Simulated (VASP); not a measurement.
Here is a VASP 6.6.1 calculation.

INCAR

```
SYSTEM = CsFeF3
ALGO = Normal ; EDIFF = 1E-7
ENCUT = 520 ; GGA = PE
ISIF = 2 ; ISMEAR = -1
ISPIN = 2 ; LASPH = .TRUE.
LCHARG = .TRUE. ; LELF = .TRUE.
LMAXMIX = 4 ; LORBIT = 11
LREAL = .FALSE. ; LVHAR = .TRUE.
LWAVE = .FALSE. ; MAGMOM = 0 3 0 0 0
NBANDS = 31 ; NELM = 150
PREC = Accurate ; SIGMA = 0.05
```

KPOINTS

```
k-points
0
G
  6 6 6
  0 0 0
```

POSCAR

```
CsFeF3
1.0
    4.3117700000      0.0000000000      0.0000000000
    0.0000000000      4.3117700000      0.0000000000
    0.0000000000      0.0000000000      4.3117700000
Cs Fe F
1 1 3
Direct
   -0.0033260000     -0.0018060000     -0.0027100000
    0.5008310000      0.5057920000      0.4981480000
    0.4988860000      0.0050530000      0.5008670000
    0.5049900000      0.4937930000      0.0037630000
   -0.0004770000      0.5022810000      0.5095500000
```

Potentials or basis: VASP PAW PBE potentials, release 64 (Cs_sv, Fe, F).

Command:

```bash
$ cat potpaw_PBE.64/Cs_sv/POTCAR potpaw_PBE.64/Fe/POTCAR potpaw_PBE.64/F/POTCAR > POTCAR
$ mpirun -np 1 vasp_std > vasp.out
```

(1) Predict the pressure.

(2) What does it give for the site moments?

(3) What does it give for the net moment?

Answers

(1) -0.1 GPa.

(2) Cs -0.00; Fe +3.68; F +0.08 μB.

(3) 4.00 μB per cell.

Caveat: a cell with one magnetic atom can't hold antiferromagnetic order, which such compounds often take.

Cost: the PBE single point behind this (5 atoms in its input) took 14 min of wall time on one MPI rank of Intel Xeon Platinum 8259CL (Skylake/Cascade Lake). The host was shared with other jobs.
